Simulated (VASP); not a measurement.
# BaCdSbF (P4/nmm) in VASP: notebook

BaCdSbF is run at these levels: r2SCAN; tasks: single point.

All numbers are computed with VASP 6.6.1; they aren't measurements. Logs are shortened: lines on timing, memory, paths and dates and some standing lists are left out, and cuts for length are marked.

## 1. The cell of the first run

Symmetry: P4/nmm, No. 129, tetragonal system. Conventional cell: a = 4.521 Å, b = 4.521 Å, c = 9.602 Å, α = 90.00°, β = 90.00°, γ = 90.00°. Within 3.6 Å of Ba (site symmetry 4mm) lie 4 F at 2.64 Å and 4 Sb at 3.58 Å. Cd (site symmetry -4m2) has 4 Sb at 2.90 Å and 4 Cd at 3.20 Å within 3.8 Å. Within 3.8 Å of Sb (site symmetry 4mm) lie 4 Cd at 2.90 Å and 4 Ba at 3.58 Å and 4 F at 3.74 Å. Within 3.5 Å of F (site symmetry -4m2) lie 4 Ba at 2.64 Å and 4 F at 3.20 Å.

## 2. Single point, r2SCAN

Contents of POSCAR:

```
BaCdSbF
1.0
    4.5214722500      0.0000000000      0.0000000000
    0.0000000000      4.5214722500      0.0000000000
    0.0000000000      0.0000000000      9.6017343700
Ba Cd Sb F
2 2 2 2
Direct
    0.5000000000      0.0000000000      0.3575301482
    0.0000000000      0.5000000000      0.6424698518
    0.5000000000      0.5000000000      0.0000000000
    0.0000000000      0.0000000000      0.0000000000
    0.5000000000      0.0000000000      0.8107267860
    0.0000000000      0.5000000000      0.1892732140
    0.5000000000      0.5000000000      0.5000000000
    0.0000000000      0.0000000000      0.5000000000
```

Contents of INCAR.step1:

```
PREC     = Accurate       # precision mode
ENCUT    = 520            # plane-wave cutoff, eV
ISMEAR   = -1             # smearing method
SIGMA    = 0.02           # smearing width, eV
LREAL    = F              # projectors in reciprocal space
LASPH    = T              # aspherical terms in the spheres
NELM     = 100            # most SCF steps
NBANDS   = 44             # bands
GGA      = PE             # functional
ALGO     = Normal         # electronic algorithm
EDIFF    = 1E-4           # SCF threshold, eV
LWAVE    = T              # write WAVECAR
LCHARG   = F              # write CHGCAR
```

Contents of INCAR.step2:

```
PREC     = Accurate       # precision mode
ENCUT    = 520            # plane-wave cutoff, eV
EDIFF    = 1E-6           # SCF threshold, eV
ISMEAR   = -1             # smearing method
SIGMA    = 0.02           # smearing width, eV
LREAL    = F              # projectors in reciprocal space
LASPH    = T              # aspherical terms in the spheres
NELM     = 100            # most SCF steps
ALGO     = Normal         # electronic algorithm
ISIF     = 2              # what is computed and relaxed
LWAVE    = F              # write WAVECAR
LCHARG   = F              # write CHGCAR
METAGGA  = R2SCAN         # meta-GGA
LMIXTAU  = T            
NBANDS   = 44             # bands
ISTART   = 1
```

Contents of KPOINTS:

```
Automatic mesh
0
Gamma
  6 6 4
```

Potentials or basis: VASP PAW PBE potentials, release 64 (Ba_sv, Cd, Sb, F).

On the command line:

```bash
$ cat potpaw_PBE.64/Ba_sv/POTCAR potpaw_PBE.64/Cd/POTCAR potpaw_PBE.64/Sb/POTCAR potpaw_PBE.64/F/POTCAR > POTCAR
$ cp INCAR.step1 INCAR
$ mpirun -np 1 vasp_std > vasp.out
$ cp INCAR.step2 INCAR
$ mpirun -np 1 vasp_std > vasp.out
```

OUTCAR:

```text
PREC = Accurate
   ENCUT = 520
   EDIFF = 1E-6
   ISMEAR = -1
   LREAL = F
   LASPH = T
   NELM = 100
   ISIF = 2
   METAGGA = R2SCAN
   ISTART = 1

 ion  position               nearest neighbor table
   1  0.500  0.000  0.358-   7 2.64   8 2.64   7 2.64   8 2.64   6 3.58   6 3.58   6 3.58   6 3.58
                             4 4.11   3 4.11   4 4.11   3 4.11   2 4.21   2 4.21   2 4.21   2 4.21
   2  0.000  0.500  0.642-   7 2.64   8 2.64   8 2.64   7 2.64   5 3.58   5 3.58   5 3.58   5 3.58
                             3 4.11   4 4.11   4 4.11   3 4.11   1 4.21   1 4.21   1 4.21   1 4.21
   3  0.500  0.500  0.000-   5 2.90   5 2.90   6 2.90   6 2.90   4 3.20   4 3.20   4 3.20   4 3.20
                             2 4.11   1 4.11   2 4.11   1 4.11
   4  0.000  0.000  0.000-   5 2.90   5 2.90   6 2.90   6 2.90   3 3.20   3 3.20   3 3.20   3 3.20
                             1 4.11   2 4.11   2 4.11   1 4.11
   5  0.500  0.000  0.811-   3 2.90   4 2.90   3 2.90   4 2.90   2 3.58   2 3.58   2 3.58   2 3.58

   6  0.000  0.500  0.189-   3 2.90   4 2.90   4 2.90   3 2.90   1 3.58   1 3.58   1 3.58   1 3.58

   7  0.500  0.500  0.500-   1 2.64   2 2.64   1 2.64   2 2.64
   8  0.000  0.000  0.500-   1 2.64   2 2.64   2 2.64   1 2.64

  LATTYP: Found a simple tetragonal cell.
 ALAT       =     4.5214722500
 C/A-ratio  =     2.1235858232

  Lattice vectors:

 A1 = (   4.5214722500,   0.0000000000,   0.0000000000)
 A2 = (   0.0000000000,   4.5214722500,   0.0000000000)
 A3 = (   0.0000000000,   0.0000000000,   9.6017343700)

Analysis of symmetry for initial positions (statically):
=====================================================================
 Subroutine PRICEL returns:
 Original cell was already a primitive cell.

 Routine SETGRP: Setting up the symmetry group for a
 simple tetragonal supercell.

 Subroutine GETGRP returns: Found 16 space group operations
 (whereof  8 operations were pure point group operations)
 out of a pool of 16 trial point group operations.

The static configuration has the point symmetry D_2d.
 The point group associated with its full space group is D_4h.

Analysis of symmetry for dynamics (positions and initial velocities):
=====================================================================
 Subroutine PRICEL returns:
 Original cell was already a primitive cell.

 Routine SETGRP: Setting up the symmetry group for a
 simple tetragonal supercell.

 Subroutine GETGRP returns: Found 16 space group operations
 (whereof  8 operations were pure point group operations)
 out of a pool of 16 trial point group operations.

The dynamic configuration has the point symmetry D_2d.
 The point group associated with its full space group is D_4h.

 Subroutine INISYM returns: Found 16 space group operations
 (whereof  8 operations are pure point group operations),
 and found     1 'primitive' translations

----------------------------------------------------------------------------------------

                                     Primitive cell

  volume of cell :     196.2951

  direct lattice vectors                    reciprocal lattice vectors
     4.521472250  0.000000000  0.000000000     0.221166900  0.000000000  0.000000000
     0.000000000  4.521472250  0.000000000     0.000000000  0.221166900  0.000000000
     0.000000000  0.000000000  9.601734370     0.000000000  0.000000000  0.104147851

  length of vectors
     4.521472250  4.521472250  9.601734370     0.221166900  0.221166900  0.104147851

  position of ions in fractional coordinates (direct lattice)
     0.500000000  0.000000000  0.357530148
     0.000000000  0.500000000  0.642469852
     0.500000000  0.500000000  0.000000000
     0.000000000  0.000000000  0.000000000
     0.500000000  0.000000000  0.810726786
     0.000000000  0.500000000  0.189273214
     0.500000000  0.500000000  0.500000000
     0.000000000  0.000000000  0.500000000

  ion indices of the primitive-cell ions
   primitive index   ion index
                 1           1
                 2           2
                 3           3
                 4           4
                 5           5
                 6           6
                 7           7
                 8           8

----------------------------------------------------------------------------------------

 KPOINTS: Automatic mesh

Automatic generation of k-mesh.
 Grid dimensions read from file:
 generate k-points for:    6    6    4

 Generating k-lattice:

  Cartesian coordinates                     Fractional coordinates (reciprocal lattice)
     0.036861150  0.000000000  0.000000000     0.166666667  0.000000000  0.000000000
     0.000000000  0.036861150  0.000000000     0.000000000  0.166666667  0.000000000
     0.000000000  0.000000000  0.026036963     0.000000000  0.000000000  0.250000000

  Length of vectors
     0.036861150  0.036861150  0.026036963

  Shift w.r.t. Gamma in fractional coordinates (k-lattice)
     0.000000000  0.000000000  0.000000000

 Subroutine IBZKPT returns following result:
 ===========================================

 Found     30 irreducible k-points:

 Following reciprocal coordinates:
            Coordinates               Weight
  0.000000  0.000000  0.000000      1.000000
  0.166667  0.000000  0.000000      4.000000
  0.333333  0.000000  0.000000      4.000000
  0.500000  0.000000  0.000000      2.000000
  0.166667  0.166667  0.000000      4.000000
  0.333333  0.166667  0.000000      8.000000
[... 16 lines left out ...]
  0.333333  0.000000  0.500000      4.000000
  0.500000  0.000000  0.500000      2.000000
 [... further k-points ...]
   k-points           NKPTS =     30   k-points in BZ     NKDIM =     30   number of bands    NBANDS=     44
   number of dos      NEDOS =    301   number of ions     NIONS =      8
   total plane-waves  NPLWV =  93312
   dimension x,y,z NGX =    36 NGY =   36 NGZ =   72
   dimension x,y,z NGXF=    72 NGYF=   72 NGZF=  144
   ions per type =               2   2   2   2
   NGX,Y,Z   is equivalent  to a cutoff of  13.24, 13.24, 12.47 a.u.
   NGXF,Y,Z  is equivalent  to a cutoff of  26.47, 26.47, 24.93 a.u.
 SYSTEM =  unknown system
   PREC   = accura    normal or accurate (medium, high low for compatibility)
   ISTART =      1    job   : 0-new  1-cont  2-samecut
   ICHARG =      0    charge: 1-file 2-atom 10-const
   ISPIN  =      1    spin polarized calculation?
   LNONCOLLINEAR =      F non collinear calculations
   LSORBIT =      F    spin-orbit coupling
   LASPH  =      T    aspherical Exc in radial PAW
   ENCUT  =  520.0 eV  38.22 Ry    6.18 a.u.   8.41  8.41 17.85*2*pi/ulx,y,z
   NELM   =    100;   NELMIN=  2; NELMDL=  0     # of ELM steps
   EDIFF  = 0.1E-05   stopping-criterion for ELM
   LREAL  =      F    real-space projection
   EDIFFG = 0.1E-04   stopping-criterion for IOM
   NSW    =      0    number of steps for IOM
   IBRION =     -1    ionic relax: 0-MD 1-quasi-New 2-CG
   NFREE  =      0    steps in history (QN), initial steepest desc. (CG)
   ISIF   =      2    stress and relaxation
   ISYM   =      2    0-nonsym 1-usesym 2-fastsym
   POTIM  = 0.5000    time-step for ionic-motion
   TEBEG  =    0.0;   TEEND  =   0.0 temperature during run
   PSTRESS=    0.0 pullay stress
   NELECT =      68.0000    total number of electrons
   NUPDOWN=      -1.0000    fix difference up-down
   EMIN   =  10.00;   EMAX   =-10.00  energy-range for DOS
   EFERMI =   0.00;   METHOD = LEGACY
   ISMEAR =    -1;   SIGMA  =   0.02  broadening in eV -4-tet -1-fermi 0-gaus
   EFERMI_NEDOS =   21; number of points for ismear=-14 and -15
   IALGO  =     38    algorithm
   IMIX   =      4    mixing-type and parameters
     AMIX     =   0.40;   BMIX     =  1.00
     AMIX_MAG =   1.60;   BMIX_MAG =  1.00
  volume/ion in A,a.u.               =      24.54       165.58
  Fermi-wavevector in a.u.,A,eV,Ry     =   1.149762  2.172735 17.986261  1.321953
  Thomas-Fermi vector in A             =   2.286430
   LORBIT       =      0    0 simple, 1 ext, 2 COOP (PROOUT), +10 PAW based schemes
   METAGGA = R2SCAN    functional components
   LHFCALC =     F    Hartree Fock is set to
   AEXX    =    0.0000 exact exchange contribution
   IVDW    =     0    specifies the selected vdW correction
   LEPSILON=     F    determine dielectric tensor
   LRPA    =     F    only Hartree local field effects (RPA)
 non-spin polarized calculation
  energy-cutoff  :      520.00
  volume of cell :      196.30
 maximum number of plane-waves:      5324
 NGX is ok and might be reduce to    36
   NGX = 17   NGY = 17   NGZ = 35

 number of electron      68.0000005 magnetization

 Free energy of the ion-electron system (eV)
  ---------------------------------------------------
  ext. energy  EPLUGINS =         0.00000000
  ---------------------------------------------------
  free energy    TOTEN  =      -166.50648385 eV

  energy without entropy =     -166.50648385  energy(sigma->0) =     -166.50648385

 E-fermi :   4.4572     XC(G=0): -10.2178

 val. band max:        4.1365704358   @ k =   0.0000   0.0000   0.0000
 cond. band min:       4.7472284090   @ k =   0.0000   0.0000   0.0000
 fundamental gap:      0.6106579732
 Fermi energy:         4.4572058178

 k-point     1 :       0.0000    0.0000    0.0000
  band No.  band energies     occupation
      1     -24.7621      2.00000
      2     -24.5178      2.00000
      3     -21.3783      2.00000
      4     -21.2867      2.00000
      5      -9.5597      2.00000
      6      -9.5597      2.00000
[... 36 lines left out ...]
     43       8.7974      0.00000
     44       9.1650      0.00000

 k-point     2 :       0.1667    0.0000    0.0000
  band No.  band energies     occupation
      1     -24.7330      2.00000
      2     -24.5195      2.00000
      3     -21.3955      2.00000
      4     -21.3137      2.00000
      5      -9.6367      2.00000
      6      -9.5300      2.00000
[... 36 lines left out ...]
     43       9.0926      0.00000
     44       9.1363      0.00000

 k-point     3 :       0.3333    0.0000    0.0000
  band No.  band energies     occupation
      1     -24.6612      2.00000
      2     -24.5356      2.00000
      3     -21.4245      2.00000
      4     -21.3743      2.00000
      5      -9.6488      2.00000
      6      -9.4795      2.00000
[... 976 lines left out ...]
     43       9.0122      0.00000
     44       9.0607      0.00000

 k-point    24 :       0.5000    0.0000    0.5000
  band No.  band energies     occupation
      1     -24.5843      2.00000
      2     -24.5843      2.00000
      3     -21.4218      2.00000
      4     -21.4218      2.00000
      5      -9.5285      2.00000
      6      -9.5285      2.00000
[... 36 lines left out ...]
     43       8.9050      0.00000
     44       8.9050      0.00000

 [... further k-points ...]
[... 5 lines left out ...]
  --------------------------------------------------------------------------------------
  -------------------------------------------------------------------------------------
  Total        5.0514986      5.0514986      3.9236185      0.0000000      0.0000000     -0.0000000
  in kB       41.2307647     41.2307647     32.0249105      0.0000000      0.0000000     -0.0000000
  external PRESSURE =      38.1621467 kB  Pullay stress =       0.0000000 kB

 VOLUME and BASIS-vectors are now :
 -----------------------------------------------------------------------------
  energy-cutoff  :      520.00
  volume of cell :      196.30
      direct lattice vectors                 reciprocal lattice vectors
     4.521472250  0.000000000  0.000000000     0.221166900  0.000000000  0.000000000
     0.000000000  4.521472250  0.000000000     0.000000000  0.221166900  0.000000000
     0.000000000  0.000000000  9.601734370     0.000000000  0.000000000  0.104147851

 POSITION                                       TOTAL-FORCE (eV/Angst)
 -----------------------------------------------------------------------------------
      2.26074      0.00000      3.43291        -0.000000     -0.000000     -0.102490
      0.00000      2.26074      6.16882        -0.000000      0.000000      0.102490
      2.26074      2.26074      0.00000         0.000000      0.000000      0.000000
      0.00000      0.00000      0.00000        -0.000000      0.000000      0.000000
      2.26074      0.00000      7.78438        -0.000000      0.000000     -0.001399
      0.00000      2.26074      1.81735        -0.000000     -0.000000      0.001399
      2.26074      2.26074      4.80087        -0.000000      0.000000      0.000000
      0.00000      0.00000      4.80087        -0.000000      0.000000      0.000000
 -----------------------------------------------------------------------------------
    total drift:                                0.000000      0.000000     -0.000000

  FREE ENERGIE OF THE ION-ELECTRON SYSTEM (eV)
  ---------------------------------------------------
  free  energy   TOTEN  =      -166.5064838514 eV

  energy  without entropy=     -166.5064838462  energy(sigma->0) =     -166.50648385
```

Run time: 12 min. Hardware: 1 thread of Oxide Virtual Turin-like, shared host; peak memory 0.47 GiB.

Results:

- Free energy: -166.5065 eV
- Pressure: 3.8 GPa
- Largest force: 0.102 eV/Å
- Band gap on the k mesh: 0.61 eV

Forces on the atoms (eV/Å):
```
Ba   0.000  0.000 -0.102
Ba   0.000  0.000  0.102
Cd   0.000  0.000  0.000
Cd   0.000  0.000  0.000
Sb   0.000  0.000 -0.001
Sb   0.000  0.000  0.001
F    0.000  0.000  0.000
F    0.000  0.000  0.000
```

Levels at points of the mesh, in eV from the valence-band top:
| k point | band 31 | band 32 | band 33 | band 34 | band 35 | band 36 | band 37 | band 38 |
| --- | --- | --- | --- | --- | --- | --- | --- | --- |
| (0.00, 0.00, 0.00) | -1.86 | -1.02 | 0.00 | 0.00 | 0.61 | 1.97 | 2.12 | 2.49 |
| (0.50, 0.00, 0.00) | -1.55 | -1.55 | -0.78 | -0.78 | 2.04 | 2.04 | 2.50 | 2.50 |
| (0.50, 0.50, 0.00) | -2.67 | -2.67 | -2.56 | -2.56 | 1.88 | 1.88 | 2.25 | 2.25 |
| (0.00, 0.00, 0.50) | -1.84 | -1.26 | -0.02 | -0.02 | 0.73 | 1.96 | 2.00 | 2.81 |
| (0.50, 0.00, 0.50) | -1.40 | -1.40 | -0.77 | -0.77 | 2.11 | 2.11 | 2.64 | 2.64 |
| (0.50, 0.50, 0.50) | -2.66 | -2.66 | -2.58 | -2.58 | 2.23 | 2.23 | 2.43 | 2.43 |

Caveat: the cell stands under pressure; semilocal functionals underestimate gaps, and a narrow one can read as zero; the PAW data sets were made with another functional, which shifts forces and pressure a little; spin-orbit coupling is left out, which moves the levels of the heavy elements.

## 3. Single point, r2SCAN

This run uses another cell than the first one, of 25.06 Å³/atom.

Contents of POSCAR:

```
BaCdSbF
1.0
    4.5533146600      0.0000000000      0.0000000000
    0.0000000000      4.5533146600      0.0000000000
    0.0000000000      0.0000000000      9.6693544400
Ba Cd Sb F
2 2 2 2
Direct
    0.5000000000      0.0000000000      0.3585117065
    0.0000000000      0.5000000000      0.6414882935
    0.5000000000      0.5000000000      0.0000000000
    0.0000000000      0.0000000000      0.0000000000
    0.5000000000      0.0000000000      0.8120714325
    0.0000000000      0.5000000000      0.1879285675
    0.5000000000      0.5000000000      0.5000000000
    0.0000000000      0.0000000000      0.5000000000
```

Contents of INCAR.step1:

```
SYSTEM = BaCdSbF
  PREC = Accurate
  ENCUT = 520
  ISMEAR = -1
  SIGMA = 0.02
  LREAL = .False.
  LASPH = .True.
  NELM = 100
  NBANDS = 44
  GGA = PE
  ALGO = Normal
  EDIFF = 1E-4
  LWAVE = .True.
  LCHARG = .False.
```

Contents of INCAR.step2:

```
SYSTEM = BaCdSbF
  PREC = Accurate
  ENCUT = 520
  EDIFF = 1E-6
  ISMEAR = -1
  SIGMA = 0.02
  LREAL = .False.
  LASPH = .True.
  NELM = 100
  ALGO = Normal
  ISIF = 2
  LWAVE = .False.
  LCHARG = .False.
  METAGGA = R2SCAN
  LMIXTAU = .True.
  NBANDS = 44
  ISTART = 1
```

Contents of KPOINTS:

```
Automatic mesh
0
Gamma
  6 6 4
  0 0 0
```

Potentials or basis: VASP PAW PBE potentials, release 64 (Ba_sv, Cd, Sb, F).

On the command line:

```bash
$ cat potpaw_PBE.64/Ba_sv/POTCAR potpaw_PBE.64/Cd/POTCAR potpaw_PBE.64/Sb/POTCAR potpaw_PBE.64/F/POTCAR > POTCAR
$ cp INCAR.step1 INCAR
$ mpirun -np 1 vasp_std > vasp.out
$ cp INCAR.step2 INCAR
$ mpirun -np 1 vasp_std > vasp.out
```

Run time: 20 min. Hardware: 1 thread of Oxide Virtual Turin-like, shared host; peak memory 0.47 GiB.

It converged, with:

- Free energy: -166.5896 eV
- Pressure: 2.6 GPa
- Largest force: 0.097 eV/Å
- Band gap on the k mesh: 0.60 eV

Forces on the atoms (eV/Å):
```
Ba   0.000  0.000 -0.097
Ba   0.000  0.000  0.097
Cd   0.000  0.000  0.000
Cd   0.000  0.000  0.000
Sb   0.000  0.000 -0.006
Sb   0.000  0.000  0.006
F    0.000  0.000  0.000
F    0.000  0.000  0.000
```

Stress tensor (GPa, compression positive):
```
2.80 0.00 0.00
0.00 2.80 0.00
0.00 0.00 2.18
```

Levels at points of the mesh, in eV from the valence-band top:
```tsv
k point	band 31	band 32	band 33	band 34	band 35	band 36	band 37	band 38
(0.00, 0.00, 0.00)	-1.82	-0.97	0.00	0.00	0.60	1.92	2.04	2.53
(0.50, 0.00, 0.00)	-1.50	-1.50	-0.75	-0.75	2.01	2.01	2.52	2.52
(0.50, 0.50, 0.00)	-2.60	-2.60	-2.49	-2.49	1.87	1.87	2.23	2.23
(0.00, 0.00, 0.50)	-1.81	-1.21	-0.02	-0.02	0.71	1.97	2.01	2.74
(0.50, 0.00, 0.50)	-1.36	-1.36	-0.74	-0.74	2.06	2.06	2.67	2.67
(0.50, 0.50, 0.50)	-2.60	-2.60	-2.51	-2.51	2.21	2.21	2.42	2.42
```

Caveat: semilocal functionals underestimate gaps, and a narrow one can read as zero; the PAW data sets were made with another functional, which shifts forces and pressure a little; spin-orbit coupling is left out, which moves the levels of the heavy elements. r2SCAN opens gaps a little over a GGA but as a rule still falls short of measured ones.
